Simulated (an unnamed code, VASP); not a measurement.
# ScCu in two plane-wave programs

Wanted: the spread between two codes on one cell, functional and k mesh. The cell is taken from a series of runs on this material, whose earlier steps may have relaxed, scaled, displaced or heated it; both programs get it as it stands.

Main program and level: unnamed code; plane waves, with VASP 6.6.1 beside it; PBE.

**1. The starting structure**

The structure is cubic, space group Pm-3m (No. 221). The conventional cell has a = 3.256 Å, b = 3.256 Å, c = 3.256 Å, α = 90.00°, β = 90.00°, γ = 90.00°. Nearest to Sc lie 8 Cu at 2.82 Å. Nearest to Cu lie 8 Sc at 2.82 Å. Farther neighbours are not listed.

**2. The unnamed code: single point, PBE**

The unnamed code runs on its default PAW (the set named soft_2) files.

A single point takes one fixed geometry, so differences don't come from the geometry; what else differs is listed under the comparison.

The input, input.yaml:

```yaml
crystal:
  lattice:
    - [3.256, 0.0, 0.0]
    - [0.0, 3.256, 0.0]
    - [0.0, 0.0, 3.256]
  atoms:
    - { symbol: Sc, position: [0.5, 0.5, 0.5] }
    - { symbol: Cu, position: [0.0, 0.0, 0.0], spin: 0.9 }
magnetization:
  spin_polarized: true
  initial_magnetization: 0.9
  spin_locking: { lock_magnetization: hard }
kpoints:
  mp_grid: { grid: [7, 7, 7] }
hamiltonian:
  xc: pbe
scf:
  occupations: { method: fermi_dirac, width: 0.1 }
  max_iter: 120
  convergence: { dr2_threshold: 1.0e-08 }
basis:
  ecutwfc: 420.0
```

Launch:

```bash
> dft run input.yaml --threads 1 --pin off --max-ram 2048MiB --backend cpu --events-out ev --progress --plain --runs-dir out
```

Numbers of over 12 decimals in the logs are rounded to 6 here.

The program printed:

```text
Engine: dft, x86_64-unknown-linux-gnu
Pseudopotentials: kind: paw
Pseudopotential: Sc, paw, valence charge 11, recommended cutoff 420 eV (normal), Sc.paw
Pseudopotential: Cu, paw, valence charge 19, recommended cutoff 420 eV (normal), Cu.paw
Functional definition: PBE
  parameter kappa = 0.804
  parameter beta = 0.066725
  exchange = pbe_x(kappa = kappa, mu = beta*pi^2/3)
  correlation = pbe_c(beta = beta)
Crystal: 2 atoms, lattice volume = 34.519 Å³
Basis set: ecut = 420 eV, 691 PW (Γ)
Bands: 20, of which v1, the nominal top of the filled ones, is band 15 counted from 1 (14 counted from 0)
Symmetry: 48 space group operations
Space group: Pm-3m (ITA 221), of the structure as read, at distance tolerance 3.3e-5 Å
Magnetic group: BNS 221.92 (UNI 1594), of the structure as read, at distance tolerance 3.3e-5 Å
k-points: 20 of 343
Non-local potential: Sc, projectors of the file, l = 0: 3, l = 1: 2, l = 2: 3, l = 3: 1
Non-local potential: Cu, projectors of the file, l = 0: 3, l = 1: 2, l = 2: 3, l = 3: 1
PAW form: soft (Blöchl's): semilocal exchange-correlation on the pseudo side does not see the compensation charge
PAW one-centre angular grid: Sc, 590 points (default); XC on 64 Gauss nodes
PAW one-centre angular grid: Cu, 590 points (default); XC on 64 Gauss nodes
Initial density: superposition of atomic densities (chi_scale 0.1, normalization cell)
Starting moments: Σ|m| = 0.9 μB on 1 of 2 sites
Initial wavefunctions: pseudopotential atomic-orbital guess
Functional: x = pbe(κ = 0.804, μ = 0.219515), c = pbe(β = 0.066725)
SCF iter   1: F=—  HF=-8764.057238 eV  |F-HF|=—  |Δ(HF+E_count)|=         —  Δρ=1.96e-1 (↑1.96e-1 ↓1.91e-1)  dr2=4.01e1  dr2_m=1.67e-2  M=0.900 μB ∫|m|=0.904 μB  β_m=0.30  ethr=3.10e-3  ⟨swp⟩=3.5  Hψ=2929  notcnv=0
preconditioner: auto → none  [metal: Δε(μ)=0.017 eV  Ē_g=4.386 eV  σ=0.100 eV  W_gap=0.04  n_scr=6 (ndim 8)  ℏωp=23.6 eV  f_vac=0.000  D(μ)=3.91/eV (n_scr^D=56)  sad-step TF]
SCF iter   2: F=—  HF=-8763.434393 eV  |F-HF|=—  |Δ(HF+E_count)|=   6.23e-1  Δρ=1.50e-1 (↑3.08e-2 ↓1.50e-1)  dr2=5.98e0  dr2_m=1.32e0  M=0.900 μB ∫|m|=0.900 μB  β_m=0.25  ethr=3.10e-3  ⟨swp⟩=3.0  Hψ=2320  notcnv=0
SCF iter   3: F=—  HF=-8761.576879 eV  |F-HF|=—  |Δ(HF+E_count)|=    1.86e0  Δρ=7.48e-2 (↑2.57e-2 ↓7.48e-2)  dr2=7.54e-1  dr2_m=7.37e-1  M=0.900 μB ∫|m|=0.900 μB  β_m=0.52  ethr=3.10e-3  ⟨swp⟩=2.0  Hψ=1920  notcnv=0
SCF iter   4: F=—  HF=-8761.520181 eV  |F-HF|=—  |Δ(HF+E_count)|=   5.67e-2  Δρ=4.02e-2 (↑4.02e-2 ↓9.32e-3)  dr2=8.91e-1  dr2_m=8.09e-2  M=0.900 μB ∫|m|=0.900 μB  β_m=0.53  ethr=2.51e-3  ⟨swp⟩=2.8  Hψ=1819  notcnv=0
SCF iter   5: F=—  HF=-8761.435557 eV  |F-HF|=—  |Δ(HF+E_count)|=   8.46e-2  Δρ=8.44e-3 (↑8.44e-3 ↓4.26e-3)  dr2=4.00e-2  dr2_m=4.91e-3  M=0.900 μB ∫|m|=0.900 μB  β_m=0.49  ethr=2.51e-3  ⟨swp⟩=2.0  Hψ=1276  notcnv=0
SCF iter   6: F=—  HF=-8761.422557 eV  |F-HF|=—  |Δ(HF+E_count)|=   1.30e-2  Δρ=1.70e-3 (↑1.70e-3 ↓1.66e-3)  dr2=2.03e-3  dr2_m=2.21e-4  M=0.900 μB ∫|m|=0.900 μB  β_m=0.70  ethr=1.33e-4  ⟨swp⟩=2.1  Hψ=1532  notcnv=0
SCF iter   7: F=—  HF=-8761.423057 eV  |F-HF|=—  |Δ(HF+E_count)|=   5.00e-4  Δρ=1.74e-3 (↑1.57e-3 ↓1.74e-3)  dr2=3.04e-3  dr2_m=9.17e-6  M=0.900 μB ∫|m|=0.900 μB  β_m=0.74  ethr=6.76e-6  ⟨swp⟩=2.3  Hψ=1228  notcnv=0
SCF iter   8: F=—  HF=-8761.422753 eV  |F-HF|=—  |Δ(HF+E_count)|=   3.05e-4  Δρ=9.78e-4 (↑2.38e-4 ↓9.78e-4)  dr2=4.52e-4  dr2_m=4.38e-5  M=0.900 μB ∫|m|=0.900 μB  β_m=0.73  ethr=6.76e-6  ⟨swp⟩=1.4  Hψ=845  notcnv=0
SCF iter   9: F=—  HF=-8761.422709 eV  |F-HF|=—  |Δ(HF+E_count)|=   4.36e-5  Δρ=4.29e-4 (↑8.02e-5 ↓4.29e-4)  dr2=8.28e-5  dr2_m=9.74e-6  M=0.900 μB ∫|m|=0.900 μB  β_m=0.87  ethr=1.51e-6  ⟨swp⟩=1.0  Hψ=800  notcnv=0
SCF iter  10: F=—  HF=-8761.422698 eV  |F-HF|=—  |Δ(HF+E_count)|=   1.09e-5  Δρ=2.13e-5 (↑2.13e-5 ↓1.10e-5)  dr2=1.58e-7  dr2_m=2.78e-8  M=0.900 μB ∫|m|=0.900 μB  β_m=0.93  ethr=2.76e-7  ⟨swp⟩=1.6  Hψ=933  notcnv=0
SCF iter  11: F=—  HF=-8761.422706 eV  |F-HF|=—  |Δ(HF+E_count)|=   7.92e-6  Δρ=4.09e-6 (↑4.09e-6 ↓1.85e-6)  dr2=1.08e-8  dr2_m=7.90e-10  M=0.900 μB ∫|m|=0.900 μB  β_m=0.97  ethr=5.25e-10  ⟨swp⟩=2.0  Hψ=1159  notcnv=0
SCF iter  12: F=-8761.422706 eV  HF=-8761.422706 eV  |F-HF|=1.18e-9  |Δ(HF+E_count)|=  5.46e-11  Δρ=1.17e-6 (↑6.64e-7 ↓1.17e-6)  dr2=6.71e-10  dr2_m=4.10e-11  M=0.900 μB ∫|m|=0.900 μB  ethr=3.33e-11  ⟨swp⟩=2.1  Hψ=1568  notcnv=0
SCF 1 converged in 12 iterations: F = -8761.422706 eV  dr2 = 6.71e-10
  greatest PAW one-centre occupation: 1.000 electrons in one spin orbital (limit 2), on the Cu atom at site 1 (counted from 0), in its partial waves of l = 0
SCF converged after 12 iterations
Stability checked in part: among states of this total moment the steps that led to this state did not find it unstable. No probe was made; neither looks for a lower state of another moment (fixed_total_moment; see scf.lower_state_search)
Magnetization: 0.9000 μB (15.4500 up, 14.5500 down)
Absolute magnetization: 0.9026 μB (∫|ρ↑−ρ↓|, with the PAW one-centre terms)
Spin contamination: 0.0017 ħ² per cell (⟨S²⟩ above its minimum at these occupations)
Per-site moments (μB) at R_I (Å): [(0.378787, 1.163159), (0.170390, 1.163159)]
Free energy (F): -8761.422706 eV
Harris-Foulkes:  -8761.422706 eV  (|F-HF|=1.18e-9)
Internal energy: -8761.357219 eV  (E = F + TS)
E sigma→0 (E₀):  -8761.389963 eV
Entropy (-TS):   -0.065487 eV (-32.744 meV/atom)
Fermi energy:    12.523804 (↑ 12.888283, ↓ 12.159324) eV
--- Per-component energies (eV) ---
  E_band       = -578.279212
  E_kinetic    = 561.480421
  E_local      = -5631.884131  (includes V_loc(G=0)·N_el)
  E_nonlocal   = 468.197780
  E_hartree    = 2415.792142
  E_xc         = -194.480405
  E_vxc        = -245.477104  (∫ρ·V_xc dr)
  E_paw        = -2615.180153  (= ΣΔE_a)
  E_vpaw       = -562.178342  (= ΣTr[D̂ρ^β])
  E_aug_tail   = 0.000244  (compensation charges beyond the density's cutoff)
  E_ewald      = -3765.283118
  E_smearing   = -0.065487  (= −TS)
  E_closure    = 0.000000  (closes the sum)
  Σ components = -8761.422706   (vs F -8761.422706, Δ=0.00e0)
```

Elapsed: 2 s, on 1 thread of Intel Xeon Platinum 8259CL at 2.50GHz (Skylake/Cascade Lake), shared host; peak memory 0.34 GiB.

Reading the cycles: dr2 is the Hartree energy of the density residual (eV), the measure of convergence; HF is the Harris–Foulkes estimate of the energy, which meets the free energy F at convergence.

**3. VASP: single point, PBE**

The same cell, functional, mesh and smearing now go to VASP, with its own data sets.

Lines of VASP's logs that name or quote its potential files are left out.

The input, INCAR:

```
SYSTEM = ScCu
ALGO     = Normal         ! electronic algorithm
EDIFF    = 1E-6           ! SCF threshold, eV
ENCUT    = 520            ! plane-wave cutoff, eV
GGA      = PE             ! functional
ISIF     = 2              ! what is computed and relaxed
ISMEAR   = -1             ! smearing method
ISPIN    = 2              ! spin polarisation
LASPH    = .True.         ! aspherical terms in the spheres
LCHARG   = .False.        ! write CHGCAR
LMAXMIX  = 4              ! l up to which the mixer works
LORBIT   = 11             ! projections on sites
LREAL    = .False.        ! projectors in reciprocal space
LWAVE    = .False.        ! write WAVECAR
MAGMOM   = 0 0.9          ! initial moments
NBANDS   = 22             ! bands
NELM     = 150            ! most SCF steps
NUPDOWN  = 0.9            ! fixed moment
PREC     = Accurate       ! precision mode
SIGMA    = 0.1            ! smearing width, eV
```

The input, POSCAR:

```
ScCu
1.0
    3.2560000000      0.0000000000      0.0000000000
    0.0000000000      3.2560000000      0.0000000000
    0.0000000000      0.0000000000      3.2560000000
Sc Cu
1 1
Direct
    0.5000000000      0.5000000000      0.5000000000
    0.0000000000      0.0000000000      0.0000000000
```

The input, KPOINTS:

```
k-points
0
Gamma
  7 7 7
  0 0 0
```

PAW data sets: Sc_sv and Cu (PBE family, release 64).

Launch:

```bash
> mpirun -np 1 vasp_std > vasp.out
```

The program printed:

```text
[banner, memory and clock lines left out]
POSCAR found type information on POSCAR ScCu
 POSCAR found :  2 types and       2 ions
 LDA part: xc-table for (Slater+PW92), standard interpolation
 POSCAR, INCAR and KPOINTS ok, starting setup
 FFT: planning ... GRIDC
 FFT: planning ... GRID_SOFT
 FFT: planning ... GRID
 WAVECAR not read
 entering main loop
N       E                     dE             d eps       ncg     rms          rms(c)
DAV:   1     0.203058340265E+03    0.20306E+03   -0.10622E+04  1848   0.131E+03
DAV:   2    -0.240375810061E+01   -0.20546E+03   -0.19756E+03  1760   0.335E+02
DAV:   3    -0.120291553349E+02   -0.96254E+01   -0.93612E+01  2074   0.929E+01
DAV:   4    -0.122045701777E+02   -0.17541E+00   -0.17535E+00  2246   0.132E+01
DAV:   5    -0.122069354528E+02   -0.23653E-02   -0.23652E-02  2262   0.136E+00    0.127E+01
DAV:   6    -0.123694917478E+02   -0.16256E+00   -0.21250E+01  2114   0.862E+01    0.871E+00
DAV:   7    -0.104288996650E+02    0.19406E+01   -0.48968E+00  2194   0.383E+01    0.128E+00
DAV:   8    -0.104314127573E+02   -0.25131E-02   -0.32378E-01  2976   0.711E+00    0.153E+00
DAV:   9    -0.104092001889E+02    0.22213E-01   -0.18414E-01  2380   0.822E+00    0.652E-01
DAV:  10    -0.104001717662E+02    0.90284E-02   -0.19963E-02  2444   0.248E+00    0.158E-01
DAV:  11    -0.104003403358E+02   -0.16857E-03   -0.19644E-03  2946   0.763E-01    0.832E-02
DAV:  12    -0.104002387334E+02    0.10160E-03   -0.27219E-04  2654   0.278E-01    0.227E-02
DAV:  13    -0.104002341597E+02    0.45737E-05   -0.19953E-05  2918   0.634E-02    0.802E-03
DAV:  14    -0.104002329909E+02    0.11689E-05   -0.47815E-06  2226   0.344E-02    0.467E-03
DAV:  15    -0.104002327928E+02    0.19808E-06   -0.85443E-07  1038   0.147E-02
   1 F= -.10400233E+02 E0= -.10367219E+02  d E =-.660285E-01  mag=     0.9000
```

From OUTCAR (step 3):

```text
 ion  position               nearest neighbor table
   1  0.500  0.500  0.500-   2 2.82   2 2.82   2 2.82   2 2.82   2 2.82   2 2.82   2 2.82   2 2.82

   2  0.000  0.000  0.000-   1 2.82   1 2.82   1 2.82   1 2.82   1 2.82   1 2.82   1 2.82   1 2.82

The overall configuration has the point symmetry O_h .

----------------------------------------------------------------------------------------

  volume of cell :      34.5186

  direct lattice vectors                    reciprocal lattice vectors
     3.256000000  0.000000000  0.000000000     0.307125307  0.000000000  0.000000000
     0.000000000  3.256000000  0.000000000     0.000000000  0.307125307  0.000000000
     0.000000000  0.000000000  3.256000000     0.000000000  0.000000000  0.307125307

 Following reciprocal coordinates:
            Coordinates               Weight
  0.000000  0.000000  0.000000      1.000000
  0.142857  0.000000  0.000000      6.000000
  0.285714  0.000000  0.000000      6.000000
  0.428571  0.000000  0.000000      6.000000
  0.142857  0.142857  0.000000     12.000000
  0.285714  0.142857  0.000000     24.000000
  0.428571  0.142857  0.000000     24.000000
  0.285714  0.285714  0.000000     12.000000
  0.428571  0.285714  0.000000     24.000000
  0.428571  0.428571  0.000000     12.000000
  0.142857  0.142857  0.142857      8.000000
  0.285714  0.142857  0.142857     24.000000
  0.428571  0.142857  0.142857     24.000000
  0.285714  0.285714  0.142857     24.000000
  0.428571  0.285714  0.142857     48.000000
  0.428571  0.428571  0.142857     24.000000
[...]
3     -22.4173      1.00000
      4     -22.4141      1.00000
      5       0.4594      1.00000
      6       2.1126      1.00000
      7       2.1824      1.00000
      8       2.4086      1.00000
      9       2.4373      1.00000
     10       2.5258      1.00000
     11       5.7659      0.00072
     12       6.4098      0.00000
     13       7.4554      0.00000
     14       7.5569      0.00000
     15       8.4325      0.00000
     16      10.8006      0.00000
     17      13.5571      0.00000
     18      13.8220      0.00000
     19      18.9287      0.00000
     20      19.5889      0.00000
     21      21.1664      0.00000
     22      21.2394      0.00000

 k-point    13 :       0.4286    0.1429    0.1429
  band No.  band energies     occupation
      1     -43.8371      1.00000
      2     -22.5963      1.00000
      3     -22.4094      1.00000
      4     -22.4070      1.00000
      5       1.4312      1.00000
      6       2.1149      1.00000
      7       2.2070      1.00000
      8       2.3529      1.00000
      9       2.4892      1.00000
     10       2.9230      1.00000
     11       4.2549      0.99962
     12       6.5486      0.00000
     13       6.8669      0.00000
     14       7.8127      0.00000
     15       8.5652      0.00000
     16      10.1232      0.00000
     17      14.7079      0.00000
     18      15.0894      0.00000
     19      17.3359      0.00000
     20      17.7509      0.00000
     21      20.9417      0.00000
     22      21.0715      0.00000

 k-point    14 :       0.2857    0.2857    0.1429
  band No.  band energies     occupation
      1     -43.8355      1.00000
      2     -22.5126      1.00000
      3     -22.5052      1.00000
      4     -22.4063      1.00000
      5       1.1264      1.00000
      6       2.1035      1.00000
      7       2.3299      1.00000
      8       2.3943      1.00000
      9       2.4108      1.00000
     10       2.4830      1.00000
     11       5.8915      0.00020
     12       6.1167      0.00002
     13       7.3048      0.00000
     14       7.7435      0.00000
     15       8.1889      0.00000
     16      11.0722      0.00000
     17      12.2695      0.00000
     18      14.4150      0.00000
     19      16.9455      0.00000
     20      19.8353      0.00000
     21      20.0559      0.00000
     22      21.3473      0.00000

 k-point    15 :       0.4286    0.2857    0.1429
  band No.  band energies     occupation
      1     -43.8285      1.00000
      2     -22.5824      1.00000
      3     -22.4992      1.00000
      4     -22.3988      1.00000
      5       1.6778      1.00000
      6       1.9656      1.00000
      7       2.2821      1.00000
      8       2.3465      1.00000
      9       2.4880      1.00000
     10       3.1693      1.00000
     11       4.7785      0.93305
     12       6.1959      0.00001
     13       7.1469      0.00000
     14       8.2434      0.00000
     15       8.4199      0.00000
     16      10.2316      0.00000
     17      12.8320      0.00000
     18      14.9792      0.00000
     19      15.3577      0.00000
     20      18.1938      0.00000
     21      19.7805      0.00000
     22      22.5139      0.00000

------------------------ aborting loop because EDIFF is reached ----------------------------------------

  FORCE on cell =-STRESS in cart. coord.  units (eV):
  Direction    XX          YY          ZZ          XY          YZ          ZX
  --------------------------------------------------------------------------------------
  augment   123.58078   123.58078   123.58078    -0.00000     0.00000     0.00000
  -------------------------------------------------------------------------------------
  Total        0.3384925      0.3384925      0.3384925     -0.0000000     -0.0000000     -0.0000000
  in kB       15.7110958     15.7110958     15.7110958     -0.0000000     -0.0000000     -0.0000000
  external PRESSURE =      15.7110958 kB  Pullay stress =       0.0000000 kB

 VOLUME and BASIS-vectors are now :
 -----------------------------------------------------------------------------
  energy-cutoff  :      520.00
  volume of cell :       34.52
      direct lattice vectors                 reciprocal lattice vectors
     3.256000000  0.000000000  0.000000000     0.307125307  0.000000000  0.000000000
     0.000000000  3.256000000  0.000000000     0.000000000  0.307125307  0.000000000
     0.000000000  0.000000000  3.256000000     0.000000000  0.000000000  0.307125307

 POSITION                                       TOTAL-FORCE (eV/Angst)
 -----------------------------------------------------------------------------------
      1.62800      1.62800      1.62800         0.000000      0.000000      0.000000
      0.00000      0.00000      0.00000         0.000000      0.000000      0.000000
 -----------------------------------------------------------------------------------
    total drift:                                0.000000      0.000000     -0.000000

  FREE ENERGIE OF THE ION-ELECTRON SYSTEM (eV)
  ---------------------------------------------------
  free  energy   TOTEN  =       -10.4002327928 eV

  energy  without entropy=      -10.3342042958  energy(sigma->0) =      -10.36721854

 total charge
# of ion       s       p       d       tot
------------------------------------------
    1        2.244   6.145   1.027   9.416
    2        0.534   0.327   9.109   9.969
--------------------------------------------------
tot          2.778   6.472  10.135  19.385

 magnetization (x)
# of ion       s       p       d       tot
------------------------------------------
    1        0.017   0.046   0.361   0.424
    2        0.001   0.085   0.054   0.141
--------------------------------------------------
tot          0.019   0.131   0.415   0.565

[... 5 further parts left out ...]
```

The run ends at a pressure of 1.57 GPa.

**4. Side by side**

Known differences besides the potentials themselves: the data sets hold 30 valence electrons in the unnamed code (on its default PAW (the set named soft_2) files) and 22 in VASP; the cutoff is 420 eV in the unnamed code and 520 eV in VASP; site moments are counted in spheres of each program's own size. Total energies have different zeros and are not compared.

Compared:

```
                             quantity  unnamed  VASP  difference
total moment, fixed by the input (μB)    0.90  0.90        0.00
                   moment on Sc1 (μB)    0.38  0.42       -0.04
                   moment on Cu2 (μB)    0.17  0.14       +0.03
```

**5. Results**

| Quantity | Value |
| --- | --- |
| difference in moment on Sc1 (single point, PBE) | -0.045 μB |

**Reading.** The difference in moment on Sc1 is -0.045 μB (single point, PBE). The data sets hold unlike numbers of valence electrons (30 in the unnamed code and 22 in VASP), so part of the differences may come from the potentials. How closely two codes agree says nothing of how well the functional describes the real material.

[Lines on the potential files, build, host, timing and source positions are cut from VASP's logs without a mark.]

[Logs are printed without paths, hosts, clocks, repeated set-up lines and the standing remarks that a program may print on its own settings, such as how far it seeks lower states.]

[Hosts, paths, dates, database ids (printed as entryN), source tags and the programs' standing remarks are cut or masked in the printed files.]

[VASP runs that did not converge can be left out without a line of their own.]
